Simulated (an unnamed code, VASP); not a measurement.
## Cross-check of SiGe7 (Si0.14Ge0.86, diamond-type random alloy) between VASP and the unnamed code

Wanted: the spread between two codes on one cell, functional and k mesh. The cell is invented: As first built, before any earlier steps moved the atoms or strained the cell (in the runner's words): 1x2x2 conventional cells of the Ge type (32 atoms: 4 Si, 28 Ge); Ge/Si share their sites, the best of 600 random draws by like-pair counts in two shells; start lattice by linear mixing of the end members' cells; atoms moved at random by 0.02 A. It may not be a known or stable phase. Of the first pair: The structure shown is the start of the unnamed-code relaxation below; VASP solves that cell, so the two are compared at the walk's first step.

Main program and level: unnamed code; plane waves, with VASP 6.6.1 beside it; PBE and LDA.

## (1) Starting point

The cell holds 32 atoms: 4 Si and 28 Ge. Its edges and angles: a = 5.626 Å, b = 11.251 Å, c = 11.251 Å, α = 90.0°, β = 90.0°, γ = 90.0°. It derives from Ge (Ge type, space group 227), repeated 1×2×2. As first built, before any earlier steps moved the atoms or strained the cell (in the runner's words): 1x2x2 conventional cells of the Ge type (32 atoms: 4 Si, 28 Ge); Ge/Si share their sites, the best of 600 random draws by like-pair counts in two shells; start lattice by linear mixing of the end members' cells; atoms moved at random by 0.02 A.

## (2) the unnamed code: relaxation, PBE

The unnamed code runs on its default PAW (the set named soft_2) files.

The two programs are compared at the cell with which this relaxation starts, whose forces are those of its first step.

input.yaml reads:

```yaml
crystal:
  lattice:
    - [5.62552, 0.0, 0.0]
    - [0.0, 11.25104, 0.0]
    - [0.0, 0.0, 11.25104]
  atoms:
    - { symbol: Si, position: [0.254, 0.12497, 0.8728] }
    - { symbol: Si, position: [0.50055, 0.99873, 0.50057] }
    - { symbol: Si, position: [0.75034, 0.37276, 0.87637] }
    - { symbol: Si, position: [0.25221, 0.87668, 0.62518] }
    - { symbol: Ge, position: [0.99834, 0.00205, 0.2501] }
    - { symbol: Ge, position: [0.25278, 0.3749, 0.12311] }
    - { symbol: Ge, position: [0.99856, 0.24769, 0.99837] }
    - { symbol: Ge, position: [0.24847, 0.1239, 0.37901] }
    - { symbol: Ge, position: [0.49671, 0.99929, 0.00072] }
    - { symbol: Ge, position: [0.75726, 0.37512, 0.37603] }
    - { symbol: Ge, position: [0.49919, 0.24838, 0.24888] }
    - { symbol: Ge, position: [0.75322, 0.12481, 0.12505] }
    - { symbol: Ge, position: [0.9999, 0.00223, 0.75282] }
    - { symbol: Ge, position: [0.25017, 0.37412, 0.62432] }
    - { symbol: Ge, position: [0.99482, 0.24949, 0.50105] }
    - { symbol: Ge, position: [0.50199, 0.24898, 0.74997] }
    - { symbol: Ge, position: [0.74857, 0.12507, 0.62677] }
    - { symbol: Ge, position: [0.00094, 0.4987, 0.24929] }
    - { symbol: Ge, position: [0.24757, 0.87521, 0.12441] }
    - { symbol: Ge, position: [0.99529, 0.74895, 0.00123] }
    - { symbol: Ge, position: [0.24602, 0.6232, 0.3755] }
    - { symbol: Ge, position: [0.50718, 0.50054, 0.99851] }
    - { symbol: Ge, position: [0.74886, 0.87585, 0.37763] }
    - { symbol: Ge, position: [0.50534, 0.74819, 0.24912] }
    - { symbol: Ge, position: [0.74915, 0.625, 0.1261] }
    - { symbol: Ge, position: [0.00121, 0.4998, 0.75265] }
    - { symbol: Ge, position: [0.00029, 0.74743, 0.50002] }
    - { symbol: Ge, position: [0.24835, 0.62467, 0.87827] }
    - { symbol: Ge, position: [0.50177, 0.49771, 0.50026] }
    - { symbol: Ge, position: [0.75165, 0.87424, 0.87653] }
    - { symbol: Ge, position: [0.4983, 0.75122, 0.74899] }
    - { symbol: Ge, position: [0.74716, 0.62651, 0.62238] }
kpoints:
  mp_grid: { grid: [3, 2, 2], shift: [0.0, 0.5, 0.5] }
hamiltonian:
  xc: pbe
scf:
  occupations: { method: fermi_dirac, width: 0.01 }
output:
  forces: true
  stress: true
relax:
  f_tol: 0.02
  max_steps: 45
  cell: { stress_tol: 0.1 }
```

Launch:

```sh
dft run input.yaml --threads 8 --pin off --max-ram 15360MiB --backend cpu --events-out ev --progress --plain --runs-dir out
```

Numbers of over 12 decimals in the logs are rounded to 6 here.

What it wrote:

```text
The last accepted step is kept in <dir> (removed where the run ends without a failure and the disk answers)
Engine: dft, aarch64-unknown-linux-gnu
Pseudopotentials: kind: paw
Pseudopotential: Si, paw, valence charge 4, recommended cutoff 420 eV (normal), Si.paw
Pseudopotential: Ge, paw, valence charge 14, recommended cutoff 420 eV (normal), Ge.paw
Functional definition: PBE
  parameter kappa = 0.804
  parameter beta = 0.066725
  exchange = pbe_x(kappa = kappa, mu = beta*pi^2/3)
  correlation = pbe_c(beta = beta)
Crystal: 32 atoms, lattice volume = 712.112 Å³
Basis set: ecut = 420 eV, 13927 PW (Γ), exchange–correlation on 80×160×160 points (8 copies of the dense FFT grid, shifted against one another)
Bands: 245, of which v1, the nominal top of the filled ones, is band 204 counted from 1 (203 counted from 0)
Symmetry: 1 space group operations
Space group: P1 (ITA 1), of the structure as read, at distance tolerance 8.9e-5 Å
k-points: 6 of 12 (time reversal used)
Non-local potential: Si, projectors of the file, l = 0: 2, l = 1: 2, l = 2: 2
Non-local potential: Ge, projectors of the file, l = 0: 2, l = 1: 2, l = 2: 3, l = 3: 1
PAW form: soft (Blöchl's): semilocal exchange-correlation on the pseudo side does not see the compensation charge
PAW one-centre angular grid: Si, 110 points (default); XC on 64 Gauss nodes
PAW one-centre angular grid: Ge, 590 points (default); XC on 64 Gauss nodes
Initial density: superposition of atomic densities (neutral atoms: chi_scale 0, normalization atom), corrected by the library's trained network
Initial wavefunctions: pseudopotential atomic-orbital guess
Functional: x = pbe(κ = 0.804, μ = 0.219515), c = pbe(β = 0.066725)
SCF iter   1: F=—  HF=-122801.845583 eV  |F-HF|=—  |Δ(HF+E_count)|=         —  Δρ=1.18e-3  dr2=1.66e-2  ethr=1.77e-3  ⟨swp⟩=6.0  Hψ=5292  notcnv=0  defer=17
preconditioner: auto → Resta (q_TF=auto, 2.486 Å⁻¹)  ε∞=2.7  [insulator: Δε(μ)=0.619 eV  Ē_g=21.646 eV  σ=0.010 eV  W_gap=1.00  n_scr=168 (ndim 8)  ℏωp=28.1 eV  f_vac=0.050  D(μ)=0.00/eV (n_scr^D=0)  ε∞_Penn≈2.7]
SCF iter   2: F=—  HF=-122801.831757 eV  |F-HF|=—  |Δ(HF+E_count)|=   1.38e-2  Δρ=8.43e-4  dr2=5.41e-3  ethr=4.08e-6  ⟨swp⟩=2.0  Hψ=2966  notcnv=0  defer=196
SCF iter   3: F=—  HF=-122801.831279 eV  |F-HF|=—  |Δ(HF+E_count)|=   4.78e-4  Δρ=4.25e-4  dr2=1.54e-3  ethr=1.33e-6  ⟨swp⟩=2.0  Hψ=2548  notcnv=0  defer=196
SCF iter   4: F=—  HF=-122801.831980 eV  |F-HF|=—  |Δ(HF+E_count)|=   7.01e-4  Δρ=2.02e-4  dr2=4.50e-4  ethr=3.77e-7  ⟨swp⟩=2.0  Hψ=1664  notcnv=0  defer=196
SCF iter   5: F=—  HF=-122801.832112 eV  |F-HF|=—  |Δ(HF+E_count)|=   1.32e-4  Δρ=8.73e-5  dr2=1.06e-4  ethr=1.10e-7  ⟨swp⟩=2.0  Hψ=1658  notcnv=0  defer=196
SCF iter   6: F=—  HF=-122801.832158 eV  |F-HF|=—  |Δ(HF+E_count)|=   4.61e-5  Δρ=4.11e-5  dr2=7.30e-6  ethr=2.61e-8  ⟨swp⟩=2.0  Hψ=1658  notcnv=0  defer=196
SCF iter   7: F=—  HF=-122801.832514 eV  |F-HF|=—  |Δ(HF+E_count)|=   3.56e-4  Δρ=1.26e-5  dr2=2.38e-6  ethr=1.79e-9  ⟨swp⟩=2.0  Hψ=2498  notcnv=0  defer=196
SCF iter   8: F=—  HF=-122801.832513 eV  |F-HF|=—  |Δ(HF+E_count)|=   5.97e-7  Δρ=8.82e-6  dr2=3.30e-7  ethr=5.85e-10  ⟨swp⟩=3.0  Hψ=2479  notcnv=0  defer=196
SCF iter   9: F=-122801.832513 eV  HF=-122801.832513 eV  |F-HF|=9.41e-8  |Δ(HF+E_count)|=   3.12e-7  Δρ=3.30e-6  dr2=3.80e-8  ethr=2.45e-11  ⟨swp⟩=4.0  Hψ=4129  notcnv=0
SCF 1 converged in 9 iterations: F = -122801.832513 eV  dr2 = 3.80e-8
  greatest PAW one-centre occupation: 0.998 electrons in one spin orbital (limit 2), on the Ge atom at site 9 (counted from 0), in its partial waves of l = 2
relax step   1: F+E_penalty+E_count = -122801.83251305 eV  Δ(F+E_penalty+E_count) = +0.000e0 eV  max|allowed force component| = 7.548e-1 eV/Å  Δτ_max = 0.0000 Å  P = +3.525 GPa  Ω = 712.112 Å³  (9 SCF iters, dr2 threshold 1.00e-7 eV, accepted)
[...]
relax step   4: F+E_penalty+E_count = -122802.43260106 eV  Δ(F+E_penalty+E_count) = -5.245e-4 eV  max|allowed force component| = 9.763e-4 eV/Å  Δτ_max = 0.0017 Å  P = -0.000 GPa  Ω = 747.655 Å³  energy of the carried Pulay correction = -5.684e-3 eV  (5 SCF iters, dr2 threshold 3.24e-8 eV, accepted)
[...]
relax step   5: F+E_penalty+E_count = -122802.43866729 eV  Δ(F+E_penalty+E_count) = -6.066e-3 eV  max|allowed force component| = 9.681e-4 eV/Å  Δτ_max = 0.0000 Å  P = +0.005 GPa  Ω = 747.655 Å³  stress off target by 6.54e-3 GPa  SCF on the basis re-selected at this cell (its energy is not comparable with the rows above)  (10 SCF iters)
basis re-selected at this cell: Δ(F+E_penalty+E_count) = -6.066e-3 eV, ΔP = +0.005 GPa vs the last step (what re-selecting the basis moved, of the pressure what is left beyond the Pulay correction that the steps carried, after the strain that the cell walked since its last selection, with what the two solves' SCF thresholds leave and, on support functions, any second-order correction that the steps lacked; it is no m [...]
SCF converged after 10 iterations
Free energy (F): -122802.438667 eV
Harris-Foulkes:  -122802.438667 eV  (|F-HF|=5.82e-11)
Internal energy: -122802.438667 eV  (E = F + TS)
E sigma→0 (E₀):  -122802.438667 eV
Fermi energy:    7.888360 eV
--- Per-component energies (eV) ---
  E_band       = -4415.669919
  E_kinetic    = 3265.107769
  E_local      = -73075.897695  (includes V_loc(G=0)·N_el)
  E_nonlocal   = 11816.706131
  E_hartree    = 32165.794990
  E_xc         = -2328.597318
  E_vxc        = -1985.130777  (∫ρ·V_xc dr)
  E_paw        = -58604.886289  (= ΣΔE_a)
  E_vpaw       = -8768.050789  (= ΣTr[D̂ρ^β])
  E_aug_tail   = 0.007928  (compensation charges beyond the density's cutoff)
  E_ewald      = -36040.674184
  E_smearing   = -0.000000  (= −TS)
  E_closure    = -0.000000  (closes the sum)
  Σ components = -122802.438667   (vs F -122802.438667, Δ=0.00e0)
--- Forces (eV/Å), atoms counted from 1 ---
  atom   1  Si    -0.00026299    -0.00000884    -0.00042576
  atom   2  Si    -0.00026223    -0.00015924     0.00033889
  atom   3  Si    -0.00048787     0.00022562     0.00024328
  atom   4  Si     0.00047315     0.00057647     0.00028208
  atom   5  Ge     0.00022987     0.00008077    -0.00022145
  atom   6  Ge    -0.00017662     0.00024462     0.00040147
  atom   7  Ge     0.00047433    -0.00006663    -0.00013945
  atom   8  Ge    -0.00084177    -0.00012334    -0.00005149
  atom   9  Ge    -0.00008755     0.00015911     0.00017287
  atom  10  Ge    -0.00004910     0.00025486     0.00018389
  atom  11  Ge     0.00081736    -0.00050163     0.00020710
  atom  12  Ge    -0.00054737     0.00038955    -0.00066819
  atom  13  Ge    -0.00018589    -0.00036714    -0.00042398
  atom  14  Ge     0.00028266    -0.00053637     0.00049605
  atom  15  Ge     0.00040257     0.00049781     0.00008627
  atom  16  Ge     0.00038294    -0.00045886     0.00018721
  atom  17  Ge     0.00020856    -0.00003660    -0.00009564
  atom  18  Ge    -0.00079389     0.00006877     0.00018272
  atom  19  Ge    -0.00009146    -0.00039030     0.00026827
  atom  20  Ge    -0.00028478    -0.00004656    -0.00031004
  atom  21  Ge     0.00018443    -0.00030073    -0.00001848
  atom  22  Ge    -0.00017508    -0.00046113    -0.00021372
  atom  23  Ge     0.00004123    -0.00005254     0.00037020
  atom  24  Ge     0.00009290    -0.00006280    -0.00013409
  atom  25  Ge     0.00073261     0.00016170    -0.00017275
  atom  26  Ge    -0.00033477    -0.00007761    -0.00008774
  atom  27  Ge    -0.00040621     0.00028368    -0.00045932
  atom  28  Ge    -0.00018769     0.00031862     0.00043237
  atom  29  Ge    -0.00022815     0.00051240    -0.00001428
  atom  30  Ge    -0.00019358     0.00046569     0.00001145
  atom  31  Ge     0.00030624    -0.00054230    -0.00052694
  atom  32  Ge     0.00096805    -0.00004749     0.00009947
  max |Σ_I F_I| component: 4.38e-7 eV/Å
--- Stress (GPa, compression-positive) ---
        0.005228       0.000934       0.001099
        0.000934       0.005209      -0.000230
        0.001099      -0.000230       0.005163
  P = ⅓ Tr σ = 0.0052 GPa (0.052 kbar)
--- Relaxed structure (4 steps of the walk, 4 accepted, 1 SCFs on fresh bases) ---
  F+E_penalty+E_count = -122802.43866729 eV   max|allowed force component| = 9.681e-4 eV/Å   (the final SCF, on the basis selected at the relaxed cell)
  cell:  # Å, volume = 747.6545 Å³
    - [5.713733, -0.000339044, 0.000161632]
    - [-0.000678087, 11.438698, 0.000624056]
    - [0.000323265, 0.000624056, 11.439430]
  atoms:
    - { symbol: Si, position: [0.249734, 0.125261, 0.874276] }
    - { symbol: Si, position: [0.496632, 0.997637, 0.503430] }
    - { symbol: Si, position: [0.750169, 0.372844, 0.874960] }
    - { symbol: Si, position: [0.254727, 0.877584, 0.623906] }
    - { symbol: Ge, position: [0.998550, -0.000128788, 0.251433] }
    - { symbol: Ge, position: [0.250339, 0.373491, 0.123652] }
    - { symbol: Ge, position: [1.000283, 0.249125, 0.995346] }
    - { symbol: Ge, position: [0.254500, 0.121531, 0.378471] }
    - { symbol: Ge, position: [0.495620, 1.002291, -0.0023312] }
    - { symbol: Ge, position: [0.750852, 0.374113, 0.375429] }
    - { symbol: Ge, position: [0.500032, 0.248480, 0.250692] }
    - { symbol: Ge, position: [0.750773, 0.125188, 0.123754] }
    - { symbol: Ge, position: [1.010080, 0.000146006, 0.749092] }
    - { symbol: Ge, position: [0.249229, 0.373535, 0.627339] }
    - { symbol: Ge, position: [0.999348, 0.247816, 0.501161] }
    - { symbol: Ge, position: [0.500736, 0.248581, 0.754282] }
    - { symbol: Ge, position: [0.745696, 0.121655, 0.625239] }
    - { symbol: Ge, position: [0.00109349, 0.499535, 0.250017] }
    - { symbol: Ge, position: [0.249318, 0.875322, 0.124993] }
    - { symbol: Ge, position: [0.999559, 0.749641, -9.623529642816092e-5] }
    - { symbol: Ge, position: [0.249570, 0.625596, 0.376080] }
    - { symbol: Ge, position: [0.505462, 0.497145, 0.997672] }
    - { symbol: Ge, position: [0.745561, 0.876833, 0.379076] }
    - { symbol: Ge, position: [0.500777, 0.750294, 0.250722] }
    - { symbol: Ge, position: [0.750160, 0.624251, 0.124922] }
    - { symbol: Ge, position: [-0.00586021, 0.497265, 0.752619] }
    - { symbol: Ge, position: [0.00489131, 0.753247, 0.503343] }
    - { symbol: Ge, position: [0.250290, 0.624231, 0.874279] }
    - { symbol: Ge, position: [0.500175, 0.499609, 0.501098] }
    - { symbol: Ge, position: [0.751013, 0.876001, 0.873662] }
    - { symbol: Ge, position: [0.495951, 0.752631, 0.747385] }
    - { symbol: Ge, position: [0.750898, 0.625640, 0.626107] }
```

Wall time 88 s (8 threads of Arm Neoverse V2, shared host); peak memory 4.8 GiB.

The column dr2 measures how far the density is from self-consistency, as an energy; F and HF (Harris–Foulkes) agree once it is small.

## (3) VASP: single point, PBE, start cell, pair 1

The same cell, functional, mesh and smearing now go to VASP, with its own data sets.

Lines of VASP's logs that name or quote its potential files are left out.

INCAR reads:

```
SYSTEM = SiGe7
PREC = Accurate
ENCUT = 410
EDIFF = 1E-06
NELM = 120
ISMEAR = -1
SIGMA = 0.01
LREAL = Auto
ALGO = Normal
GGA = PE
NBANDS = 236
LORBIT = 11
LWAVE = .FALSE.
LCHARG = .FALSE.
ISIF = 2
ISYM = 0
LASPH = .TRUE.
GGA_COMPAT = .FALSE.
EFERMI = MIDGAP
KPAR = 4
```

POSCAR reads:

```
SiGe7
1.0
    5.6255200000      0.0000000000      0.0000000000
    0.0000000000     11.2510400000      0.0000000000
    0.0000000000      0.0000000000     11.2510400000
Si Ge
4 28
Direct
    0.2540031855      0.1249662253      0.8727993146
    0.5005581706      0.9987343392      0.5005670587
    0.7503484122      0.3727566518      0.8763723176
    0.2522077959      0.8766833999      0.6251777613
    0.9983432643      0.0020531435      0.2501013240
    0.2527766322      0.3748986760      0.1231086193
    0.9985565779      0.2476926577      0.9983699285
    0.2484748077      0.1238996573      0.3790138512
    0.4967185256      0.9992942875      0.0007199334
    0.7572633285      0.3751208777      0.3760274606
    0.4991894083      0.2483770389      0.2488836588
    0.7532281460      0.1248062401      0.1250462179
    0.9999075641      0.0022309049      0.7528192949
    0.2501635404      0.3741165261      0.6243156188
    0.9948235896      0.2494880473      0.5010470143
    0.5019980375      0.2489814275      0.7499662253
    0.7485707988      0.1250728822      0.6267687254
    0.0009421351      0.4987005646      0.2492925098
    0.2475682248      0.8752079808      0.1244062771
    0.9952857691      0.7489529857      0.0012265533
    0.2460217011      0.6231957224      0.3755030646
    0.5071886688      0.5005403945      0.9985121375
    0.7488552169      0.8758479216      0.3776273127
    0.5053399508      0.7481886119      0.2491236366
    0.7491574112      0.6250000000      0.1261038980
    0.0012087771      0.4998026849      0.7526504216
    0.0002844182      0.7474331262      0.5000159985
    0.2483503747      0.6246711415      0.8782743640
    0.5017669478      0.4977139891      0.5002559763
    0.7516460701      0.8742391814      0.8765323028
    0.4983006015      0.7512194428      0.7489885379
    0.7471664842      0.6265109714      0.6223780202
```

KPOINTS reads:

```
Points of the shifted mesh
12
Reciprocal
 0.0000000000  0.2500000000  0.2500000000 1
 0.0000000000  0.2500000000  0.7500000000 1
 0.0000000000  0.7500000000  0.2500000000 1
 0.0000000000  0.7500000000  0.7500000000 1
 0.3333333333  0.2500000000  0.2500000000 1
 0.3333333333  0.2500000000  0.7500000000 1
 0.3333333333  0.7500000000  0.2500000000 1
 0.3333333333  0.7500000000  0.7500000000 1
 0.6666666667  0.2500000000  0.2500000000 1
 0.6666666667  0.2500000000  0.7500000000 1
 0.6666666667  0.7500000000  0.2500000000 1
 0.6666666667  0.7500000000  0.7500000000 1
```

The projector-augmented-wave data sets are Si and Ge_d (PBE family, release 64).

Launch:

```sh
mpirun -np 4 vasp_std
```

What it wrote:

```text
[banner, memory and clock lines left out]
running    4 mpi-ranks, on    1 nodes
[...]
LDA part: xc-table for (Slater+PW92), standard interpolation
 POSCAR, INCAR and KPOINTS ok, starting setup
[...]
entering main loop
       N       E                     dE             d eps       ncg     rms          rms(c)
DAV:   1     0.648628239972E+04    0.64863E+04   -0.14112E+05  6224   0.410E+03
DAV:   2     0.133701656492E+04   -0.51493E+04   -0.50002E+04  5664   0.103E+03
DAV:   3     0.558934273328E+02   -0.12811E+04   -0.12175E+04  5888   0.281E+02
DAV:   4    -0.136798786442E+03   -0.19269E+03   -0.18480E+03  6456   0.111E+02
[...]
DAV:  15    -0.147274659987E+03   -0.24748E-05   -0.15438E-05  8600   0.327E-02    0.172E-03
DAV:  16    -0.147274662534E+03   -0.25470E-05   -0.24812E-05  5192   0.294E-02    0.301E-03
DAV:  17    -0.147274662622E+03   -0.87704E-07   -0.62254E-07  3448   0.621E-03
   1 F= -.14727466E+03 E0= -.14727466E+03  d E =-.745828E-14
```

Parts of OUTCAR (step 3):

```text
  Total       13.8535710     14.2766721     14.2919894     -0.7395955     -0.2677672     -0.8361674
  in kB       31.1691032     32.1210370     32.1554993     -1.6640134     -0.6024485     -1.8812903
  external PRESSURE =      31.8152132 kB  Pullay stress =       0.0000000 kB

 POSITION                                       TOTAL-FORCE (eV/Angst)
 -----------------------------------------------------------------------------------
      1.42890      1.40600      9.81990        -0.071550      0.035212      0.306859
      2.81590     11.23680      5.63190        -0.268794     -0.066979      0.416524
      4.22110      4.19390      9.86010         0.074798      0.107248     -0.257983
      1.41880      9.86360      7.03390        -0.118181      0.116740     -0.188942
      5.61620      0.02310      2.81390         0.152247     -0.324186      0.247823
      1.42200      4.21800      1.38510        -0.063692     -0.054928     -0.074465
      5.61740      2.78680     11.23270         0.340393      0.142493     -0.416905
      1.39780      1.39400      4.26430         0.347347     -0.114848     -0.092251
      2.79430     11.24310      0.00810        -0.017750      0.356382     -0.336105
      4.26000      4.22050      4.23070        -0.533796     -0.163440     -0.359058
      2.80820      2.79450      2.80020         0.084244      0.157065      0.383001
      4.23730      1.40420      1.40690        -0.343753     -0.058763     -0.119967
      5.62500      0.02510      8.47000         0.570719     -0.308406     -0.274637
      1.40730      4.20920      7.02420        -0.085730     -0.001422      0.247984
[...]
-----------------------------------------------------------------------------------
    total drift:                                0.005998      0.000422     -0.000279

  FREE ENERGIE OF THE ION-ELECTRON SYSTEM (eV)
  ---------------------------------------------------
  free  energy   TOTEN  =      -147.2746626220 eV

  energy  without entropy=     -147.2746626220  energy(sigma->0) =     -147.27466262

[... 3 further parts left out ...]
[key lines of the parts left out:]
E-fermi :   5.3550
```

The run ends at a pressure of 3.18 GPa, with forces up to 0.90 eV/Å.

(Part 1 of 2 ends here.)

[Lines on the potential files, build, host, timing and source positions are cut from VASP's logs without a mark.]

[Logs are printed without paths, hosts, clocks, repeated set-up lines and the standing remarks that a program may print on its own settings, such as how far it seeks lower states.]

[Hosts, paths, dates, database ids (printed as entryN), source tags and the programs' standing remarks are cut or masked in the printed files.]

[VASP runs that did not converge can be left out without a line of their own.]
